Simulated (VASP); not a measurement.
# A VASP study of TePb (optB86b-vdW): structure first, properties next, part 2 of 5

How well does optB86b-vdW reproduce what experiment finds for TePb? The cell is relaxed first, and properties follow on it. Left out of this account: 1 further run (relaxation: it shows nothing beyond the runs told). The start is a cell from a database of measured crystal structures.

VASP 6.6.1; optB86b-vdW; plane waves and PAW (Te, Pb_d).

So far, gap on the k-mesh (eV): step 2 (relaxing cell and atoms (optB86b-vdW)) 1.04. The relaxed cell has a = 6.502 Å (conventional setting).

**4. Single point with fields (optB86b-vdW)**

A single point on the relaxed cell gives a clean self-consistent state, with density, ELF and potential written out.

Input file INCAR:

```
SYSTEM = TePb
PREC = Accurate
ENCUT = 400
EDIFF = 1E-06
NELM = 100
ISMEAR = 0
SIGMA = 0.05
LREAL = .FALSE.
ALGO = Normal
GGA = MK
AGGAC = 0
LUSE_VDW = .TRUE.
PARAM1 = 0.1234
PARAM2 = 1
LASPH = .TRUE.
NBANDS = 16
LORBIT = 11
LWAVE = .FALSE.
LCHARG = .TRUE.
ISIF = 2
LELF = .TRUE.
LVHAR = .TRUE.
```

Input file POSCAR:

```
TePb
1.0
    0.0000000000      3.2511734240      3.2511734240
    3.2511734240      0.0000000000      3.2511734240
    3.2511734240      3.2511734240      0.0000000000
Te Pb
1 1
Direct
    0.5000000000      0.5000000000      0.5000000000
    0.0000000000      0.0000000000      0.0000000000
```

Input file KPOINTS:

```
Automatic mesh
0
Gamma
7 7 7
0 0 0
```

Potentials, in the order of the species: Te and Pb_d (PBE family, release 64).

Run with:

```sh
$ mpirun -np 2 vasp_std
```

The program printed:

```text
[banner, memory and clock lines left out]
running    2 mpi-ranks, on    1 nodes
 distrk:  each k-point on    2 cores,    1 groups
 distr:  one band on    1 cores,    2 groups

 POSCAR found type information on POSCAR TePb
 POSCAR found :  2 types and       2 ions
 [... a notice as in an earlier step ...]

 [... a notice as in an earlier step ...]

 LDA part: xc-table for (Slater+PW92), standard interpolation
 POSCAR, INCAR and KPOINTS ok, starting setup
 FFT: planning ... GRIDC
 FFT: planning ... GRID_SOFT
 FFT: planning ... GRID
 WAVECAR not read
 entering main loop
       N       E                     dE             d eps       ncg     rms          rms(c)
DAV:   1     0.144157469237E+03    0.14416E+03   -0.78323E+03   648   0.987E+02
DAV:   2     0.591482855905E+01   -0.13824E+03   -0.13489E+03   712   0.279E+02
DAV:   3    -0.249849851263E+01   -0.84133E+01   -0.83939E+01   848   0.761E+01
DAV:   4    -0.270661207445E+01   -0.20811E+00   -0.20809E+00   856   0.148E+01
DAV:   5    -0.271249707679E+01   -0.58850E-02   -0.58850E-02   880   0.192E+00    0.315E+00
DAV:   6    -0.258069019952E+01    0.13181E+00   -0.32336E-01   912   0.394E+00    0.195E+00
DAV:   7    -0.257837762186E+01    0.23126E-02   -0.83860E-02   808   0.139E+00    0.889E-01
DAV:   8    -0.258050137699E+01   -0.21238E-02   -0.88760E-03   808   0.958E-01    0.122E-01
DAV:   9    -0.258049409979E+01    0.72772E-05   -0.10761E-03   968   0.312E-01    0.411E-02
DAV:  10    -0.258053510960E+01   -0.41010E-04   -0.13292E-04   776   0.819E-02    0.220E-02
DAV:  11    -0.258054469400E+01   -0.95844E-05   -0.21553E-05   840   0.301E-02    0.945E-03
DAV:  12    -0.258054480031E+01   -0.10631E-06   -0.11676E-06   592   0.114E-02
   1 F= -.25805448E+01 E0= -.25805448E+01  d E =-.158902E-10
```

The job ended after 31 s (2 MPI ranks of Intel Xeon Platinum 8488C (Sapphire Rapids), shared host; peak memory 0.52 GiB; 59 s of CPU time).

Parts of OUTCAR (step 4):

```text
The static configuration has the point symmetry O_h .

 Found     20 irreducible k-points:

   NELECT =      20.0000    total number of electrons

 E-fermi :   5.3830

Total vdW correction in eV:      3.7711181

  Total        0.0016679      0.0016679      0.0016679     -0.0000000      0.0000000     -0.0000000
  in kB        0.0388796      0.0388796      0.0388796     -0.0000000      0.0000000     -0.0000000
  external PRESSURE =       0.0388796 kB  Pullay stress =       0.0000000 kB

 POSITION                                       TOTAL-FORCE (eV/Angst)
 -----------------------------------------------------------------------------------
      3.25117      3.25117      3.25117         0.000000      0.000000     -0.000000
      0.00000      0.00000      0.00000        -0.000000     -0.000000      0.000000
 -----------------------------------------------------------------------------------
    total drift:                               -0.000000      0.000000      0.000000

Total vdW correction in eV:      3.7711030

[... 18 parts as in an earlier step ...]
```

This step gave:

| Property | Result |
| --- | --- |
| SCF cycles | 12 |

Valence electrons inside each PAW sphere by angular momentum. Sphere charges, by row:

| atom | s (e) | p (e) | d (e) | tot (e) |
| --- | --- | --- | --- | --- |
| Te1 | 1.375 | 1.995 | 0.017 | 3.387 |
| Pb2 | 1.453 | 0.575 | 9.829 | 11.86 |

ELF in the ac plane of the conventional cell at fractional y = 0.000, with atoms of Te and Pb within 0.2 Å of it. It is the smooth field of the valence electrons, not physical close to the nuclei.

Values, 10 rows by 16 columns, each cell a mean:
```
0.24 0.37 0.44 0.27 0.48 0.79 0.83 0.74 0.70 0.80 0.84 0.64 0.29 0.36 0.43 0.27
0.41 0.37 0.25 0.15 0.27 0.57 0.75 0.81 0.81 0.79 0.67 0.39 0.15 0.20 0.33 0.40
0.48 0.43 0.30 0.15 0.09 0.17 0.29 0.36 0.37 0.33 0.21 0.10 0.10 0.23 0.39 0.47
0.83 0.82 0.74 0.48 0.19 0.24 0.39 0.43 0.43 0.42 0.31 0.18 0.33 0.67 0.81 0.84
0.63 0.78 0.84 0.67 0.31 0.39 0.41 0.22 0.27 0.31 0.45 0.29 0.50 0.81 0.83 0.69
0.70 0.80 0.84 0.64 0.29 0.36 0.43 0.27 0.24 0.37 0.44 0.27 0.48 0.79 0.83 0.74
0.81 0.79 0.67 0.39 0.15 0.20 0.33 0.40 0.41 0.37 0.25 0.15 0.27 0.57 0.75 0.81
0.37 0.33 0.21 0.10 0.10 0.23 0.39 0.47 0.48 0.43 0.30 0.15 0.09 0.17 0.29 0.36
0.43 0.42 0.31 0.18 0.33 0.67 0.81 0.84 0.83 0.82 0.74 0.48 0.19 0.24 0.39 0.43
0.27 0.31 0.45 0.29 0.50 0.81 0.83 0.69 0.63 0.78 0.84 0.67 0.31 0.39 0.41 0.22
```
Columns run along a (6.5 Å), rows up along c (6.5 Å), edges of the conventional cell, whose origin can differ from the input's. Atoms in or near the plane, at fractional coordinates: Te at (0.50, 0.00), Te at (0.00, 0.50), Pb at (0.00, 0.00), Pb at (0.50, 0.50).

Valence density in the ac plane of the conventional cell at fractional y = 0.000, with atoms of Te and Pb within 0.2 Å of it. It is the smooth field of the valence electrons, not physical close to the nuclei.

Ten steps, logarithmic in the rise over the least value, from '_' (-0.3 e/Å³) to '@' (7.5 e/Å³), each cell a mean:
```
@@%%**======++++--::==++======++##@@
%%##++========++++++++++========**##
++++====--======++++++====----====++
======------============--------====
======--------==========--------====
========----============------======
++++==========++**##**==========++++
==++++======++##%%%%%%**======++++==
__==++======++%%@@@@%%##======++++::
::==++======++##@@@@%%**======++++--
++++++========**##%%##++========++++
++++====----====++++++====--======++
======--------==========------======
======--------==========--------====
======------==============----======
##**==========++++++++==========++**
%%%%**======++++====++++======++##%%
@@%%##======++++::__==++======++%%@@
```
Columns run along a (6.5 Å), rows up along c (6.5 Å), edges of the conventional cell, whose origin can differ from the input's. Atoms in or near the plane, at fractional coordinates: Te at (0.50, 0.00), Te at (0.00, 0.50), Pb at (0.00, 0.00), Pb at (0.50, 0.50).

Electrostatic potential energy in the ac plane of the conventional cell at fractional y = 0.000, with atoms of Te and Pb within 0.2 Å of it. With pseudopotentials it is smooth inside the atoms' cores, unlike the true potential.

Values in eV, 10 rows by 16 columns, each cell a mean:
```
-79 -57 -17  -1   1  -6 -44 -79 -84 -62 -16  -1   0  -7 -41 -73
-16  -9  -1   2   3   1  -4 -14 -16  -8   0   3   3   1  -5 -14
  0   1   2   3   3   3   1   0   0   1   2   3   3   3   1   0
-32 -18  -2   2   2  -1 -11 -27 -31 -18  -3   1   2   0 -10 -28
-91 -72 -21  -1   0  -9 -49 -82 -88 -66 -21  -2   0  -8 -54 -87
-84 -62 -16  -1   0  -7 -41 -73 -79 -57 -17  -1   1  -6 -44 -79
-16  -8   0   3   3   1  -5 -14 -16  -9  -1   2   3   1  -4 -14
  0   1   2   3   3   3   1   0   0   1   2   3   3   3   1   0
-31 -18  -3   1   2   0 -10 -28 -32 -18  -2   2   2  -1 -11 -27
-88 -66 -21  -2   0  -8 -54 -87 -91 -72 -21  -1   0  -9 -49 -82
```
Columns run along a (6.5 Å; values clipped at the 3rd and 97th percentile), rows up along c (6.5 Å), edges of the conventional cell, whose origin can differ from the input's. Atoms in or near the plane, at fractional coordinates: Te at (0.50, 0.00), Te at (0.00, 0.50), Pb at (0.00, 0.00), Pb at (0.50, 0.50).

In this run the pressure is 0.00 GPa, small enough to go on.

**5. Band structure (optB86b-vdW)**

Levels along the symmetry lines show where the bands peak and cross; KPOINTS_OPT computes them in the converged potential.

INCAR, as its differences from that of step 4:

```diff
@@ -15,8 +15,6 @@
 LASPH = .TRUE.
-NBANDS = 16
+NBANDS = 22
 LORBIT = 11
 LWAVE = .FALSE.
-LCHARG = .TRUE.
-ISIF = 2
-LELF = .TRUE.
-LVHAR = .TRUE.
+LCHARG = .FALSE.
+KPAR = 2
```

POSCAR is that of step 4.

KPOINTS is that of step 4.

Input file KPOINTS_OPT:

```
Line mode
16
Line-mode
Reciprocal
  0.00000000   0.00000000   0.00000000 GAMMA
  0.50000000   0.00000000   0.50000000 X

  0.50000000   0.00000000   0.50000000 X
  0.50000000   0.25000000   0.75000000 W

  0.50000000   0.25000000   0.75000000 W
  0.37500000   0.37500000   0.75000000 K

  0.37500000   0.37500000   0.75000000 K
  0.00000000   0.00000000   0.00000000 GAMMA

  0.00000000   0.00000000   0.00000000 GAMMA
  0.50000000   0.50000000   0.50000000 L

  0.50000000   0.50000000   0.50000000 L
  0.62500000   0.25000000   0.62500000 U

  0.62500000   0.25000000   0.62500000 U
  0.50000000   0.25000000   0.75000000 W

  0.50000000   0.25000000   0.75000000 W
  0.50000000   0.50000000   0.50000000 L

  0.50000000   0.50000000   0.50000000 L
  0.37500000   0.37500000   0.75000000 K

  0.62500000   0.25000000   0.62500000 U
  0.50000000   0.00000000   0.50000000 X
```

Run with:

```sh
$ mpirun -np 2 vasp_std
```

The program printed:

```text
[... set-up lines as in an earlier step ...]
 entering main loop
       N       E                     dE             d eps       ncg     rms          rms(c)
DAV:   1     0.158722874355E+03    0.15872E+03   -0.74842E+03   880   0.710E+02
DAV:   2     0.858920986487E+01   -0.15013E+03   -0.14203E+03   922   0.236E+02
DAV:   3    -0.237944464571E+01   -0.10969E+02   -0.10902E+02  1106   0.707E+01
DAV:   4    -0.269642900465E+01   -0.31698E+00   -0.31683E+00  1030   0.126E+01
DAV:   5    -0.271203604009E+01   -0.15607E-01   -0.15606E-01  1274   0.281E+00    0.312E+00
DAV:   6    -0.258055454536E+01    0.13148E+00   -0.24977E-01  1340   0.283E+00    0.186E+00
DAV:   7    -0.257834462331E+01    0.22099E-02   -0.75643E-02  1136   0.104E+00    0.916E-01
DAV:   8    -0.258083472979E+01   -0.24901E-02   -0.97401E-03  1096   0.815E-01    0.202E-01
DAV:   9    -0.258048211522E+01    0.35261E-03   -0.16676E-03  1340   0.359E-01    0.807E-02
DAV:  10    -0.258054064796E+01   -0.58533E-04   -0.16539E-04  1030   0.738E-02    0.214E-02
DAV:  11    -0.258054545582E+01   -0.48079E-05   -0.42294E-05  1132   0.438E-02    0.150E-02
DAV:  12    -0.258054522725E+01    0.22857E-06   -0.34076E-06  1018   0.800E-03
   1 F= -.25805452E+01 E0= -.25805452E+01  d E =-.408373E-12
 Start KPOINTS_OPT (optional k-point list driver)
k-point batch [1-20\160]
       N       E                     dE             ncg
DAV:   1     0.109095659040E+04   -0.50566E+04      880
DAV:   2    -0.198023060477E+04   -0.30712E+04      970
DAV:   3    -0.219261553823E+04   -0.21238E+03     1086
DAV:   4    -0.219825647221E+04   -0.56409E+01     1056
DAV:   5    -0.219854880018E+04   -0.29233E+00     1280
DAV:   6    -0.219856147571E+04   -0.12676E-01     1172
DAV:   7    -0.219856157710E+04   -0.10139E-03     1264
DAV:   8    -0.219856158027E+04   -0.31706E-05      888
DAV:   9    -0.219856158057E+04   -0.29932E-06      840
[...]
k-point batch [141-160\160]
       N       E                     dE             ncg
DAV:   1     0.869252589540E+03   -0.10363E+05      880
DAV:   2    -0.206752259375E+04   -0.29368E+04      930
DAV:   3    -0.227959938830E+04   -0.21208E+03     1188
DAV:   4    -0.228520111651E+04   -0.56017E+01     1086
DAV:   5    -0.228544263152E+04   -0.24152E+00     1226
DAV:   6    -0.228545445823E+04   -0.11827E-01     1232
DAV:   7    -0.228545452895E+04   -0.70728E-04     1218
DAV:   8    -0.228545452990E+04   -0.94389E-06      900
```

The job ended after 1.8 min (2 MPI ranks; peak memory 0.69 GiB; 3.6 min of CPU time).

OUTCAR, selected parts (step 5):

```text
   k-points           NKPTS =     20   k-points in BZ     NKDIM =     20   number of bands    NBANDS=     22

   NELECT =      20.0000    total number of electrons

 E-fermi :   5.4037

 k-point     1 :       0.0000    0.0000    0.0000
  band No.  band energies     occupation
    ...
      6      -6.5905      2.00000
      7      -0.4232      2.00000
      8       4.0192      2.00000
      9       4.0192      2.00000
     10       4.0192      2.00000
     11       9.2930      0.00000
     12       9.2930      0.00000
     13       9.2930      0.00000
     14      11.1639      0.00000
     15      11.1639      0.00000
    ...

Total vdW correction in eV:      3.7711802

  Total       -0.0015235     -0.0015235     -0.0015235     -0.0000000     -0.0000000     -0.0000000
  in kB       -0.0355139     -0.0355139     -0.0355139     -0.0000000     -0.0000000     -0.0000000
  external PRESSURE =      -0.0355139 kB  Pullay stress =       0.0000000 kB

 POSITION                                       TOTAL-FORCE (eV/Angst)
 -----------------------------------------------------------------------------------
      3.25117      3.25117      3.25117         0.000000     -0.000000      0.000000
      0.00000      0.00000      0.00000        -0.000000      0.000000     -0.000000
 -----------------------------------------------------------------------------------
    total drift:                               -0.000000      0.000000      0.000000

  FREE ENERGIE OF THE ION-ELECTRON SYSTEM (eV)
  ---------------------------------------------------
  free  energy   TOTEN  =        -2.5805452273 eV

  energy  without entropy=       -2.5805452273  energy(sigma->0) =       -2.58054523

Total vdW correction in eV:      3.7710881

[... 7 parts as in an earlier step ...]

[... 9 further parts left out ...]
```

Spin-orbit coupling is off here; with elements this heavy it splits and shifts levels by tenths of an eV or more.

This step gave:

| Quantity | Value |
| --- | --- |
| bands | 22 |
| Fermi energy | 5.404 eV |
| pressure | -0.003551 GPa |
| least gap on mesh and path | 0.7729 eV |
| least direct gap on mesh and path | 0.7729 eV |
| valence top at k | 0.5, 0.5, 0.5 |
| conduction bottom at k | 0.5, 0.5, 0.5 |
| least direct gap at k | 0.5, 0.5, 0.5 |

Electronic bands along the path, in eV, zero at the valence-band top; v1 is the highest filled band, c1 the lowest empty one:

| point | v4 | v3 | v2 | v1 | c1 | c2 | c3 | c4 |
| --- | --- | --- | --- | --- | --- | --- | --- | --- |
| Γ | -5.69 | -1.25 | -1.25 | -1.25 | 4.02 | 4.02 | 4.02 | 5.89 |
| 0.53 of the way | -6.95 | -2.11 | -2.11 | -1.62 | 2.87 | 4.09 | 4.52 | 4.52 |
| X | -7.31 | -4.32 | -2.67 | -2.67 | 3.43 | 5.37 | 5.37 | 6.58 |
| 0.53 of the way | -7.69 | -4.11 | -3.03 | -1.65 | 3.46 | 4.10 | 5.74 | 6.14 |
| W | -7.96 | -3.63 | -3.63 | -0.31 | 1.68 | 5.24 | 5.24 | 6.80 |
| 0.47 of the way | -7.94 | -3.85 | -3.11 | -0.89 | 2.31 | 4.63 | 5.68 | 5.89 |
| K | -7.94 | -3.95 | -2.18 | -1.99 | 3.56 | 3.75 | 5.19 | 5.87 |
| 0.53 of the way | -7.17 | -2.22 | -0.69 | -0.14 | 1.44 | 1.76 | 4.17 | 6.04 |
| Γ | -5.69 | -1.25 | -1.25 | -1.25 | 4.02 | 4.02 | 4.02 | 5.89 |
| 0.53 of the way | -7.15 | -1.07 | -1.07 | -0.57 | 1.99 | 2.34 | 2.34 | 6.14 |
| L | -8.52 | -0.80 | -0.80 | 0.00 | 0.77 | 1.32 | 1.32 | 8.43 |
| 0.47 of the way | -8.35 | -2.49 | -1.40 | -1.06 | 2.02 | 2.22 | 3.60 | 6.96 |
| U | -7.94 | -3.95 | -2.18 | -1.99 | 3.56 | 3.75 | 5.19 | 5.87 |
| 0.53 of the way | -7.94 | -3.85 | -3.11 | -0.89 | 2.31 | 4.63 | 5.68 | 5.89 |
| W | -7.96 | -3.63 | -3.63 | -0.31 | 1.68 | 5.24 | 5.24 | 6.80 |
| 0.47 of the way | -8.24 | -2.76 | -2.59 | -0.40 | 1.39 | 3.76 | 4.16 | 6.82 |
| L | -8.52 | -0.80 | -0.80 | 0.00 | 0.77 | 1.32 | 1.32 | 8.43 |
| 0.47 of the way | -8.35 | -2.49 | -1.40 | -1.06 | 2.02 | 2.22 | 3.60 | 6.96 |
| K | -7.94 | -3.95 | -2.18 | -1.99 | 3.56 | 3.75 | 5.19 | 5.87 |
| jump to U | -7.94 | -3.95 | -2.18 | -1.99 | 3.56 | 3.75 | 5.19 | 5.87 |
| 0.53 of the way | -7.49 | -4.24 | -2.56 | -2.50 | 3.69 | 4.90 | 5.01 | 6.40 |
| X | -7.31 | -4.32 | -2.67 | -2.67 | 3.43 | 5.37 | 5.37 | 6.58 |

Of the projections kept (Te, Pb), the largest for each band there; the rest of the weight can lie on other orbitals:

| point | v4 | v3 | v2 | v1 | c1 | c2 | c3 | c4 |
| --- | --- | --- | --- | --- | --- | --- | --- | --- |
| Γ | Pb 0.63 | Te 0.80 | Te 0.80 | Te 0.80 | Pb 0.77 | Pb 0.77 | Pb 0.77 | Te 0.61 |
| X | Pb 0.86 | Te 0.64 | Te 0.70 | Te 0.70 | Te 0.54 | Pb 0.59 | Pb 0.59 | Te 0.60 |
| W | Pb 0.97 | Te 0.66 | Te 0.66 | Te 0.83 | Pb 0.85 | Te 0.73 | Te 0.73 | Pb 0.74 |
| K | Pb 0.94 | Te 0.65 | Te 0.72 | Te 0.61 | Te 0.54 | Pb 0.61 | Pb 0.72 | Te 0.64 |
| Γ | Pb 0.63 | Te 0.80 | Te 0.80 | Te 0.80 | Pb 0.77 | Pb 0.77 | Pb 0.77 | Te 0.61 |
| L | Pb 0.92 | Te 0.95 | Te 0.95 | Te 0.61 | Pb 0.66 | Pb 0.91 | Pb 0.91 | Te 0.79 |

The path lowers the gap by 0.26 eV against the mesh alone, so a band edge lies off the mesh.

(Continued in part 3 of 5.)

[Lines on the potential files, build, host, timing and source positions are cut from VASP's logs without a mark.]

[Logs are printed without paths, hosts, clocks, repeated set-up lines and the standing remarks that a program may print on its own settings, such as how far it seeks lower states.]

[Hosts, paths, dates, database ids (printed as entryN), source tags and the programs' standing remarks are cut or masked in the printed files.]

[A measured line is paired with the nearest computed mode of its activity, which favours agreement.]

[In band tables of VASP the shares of atoms and orbitals are scaled to a sum of 1 inside the atoms' spheres.]
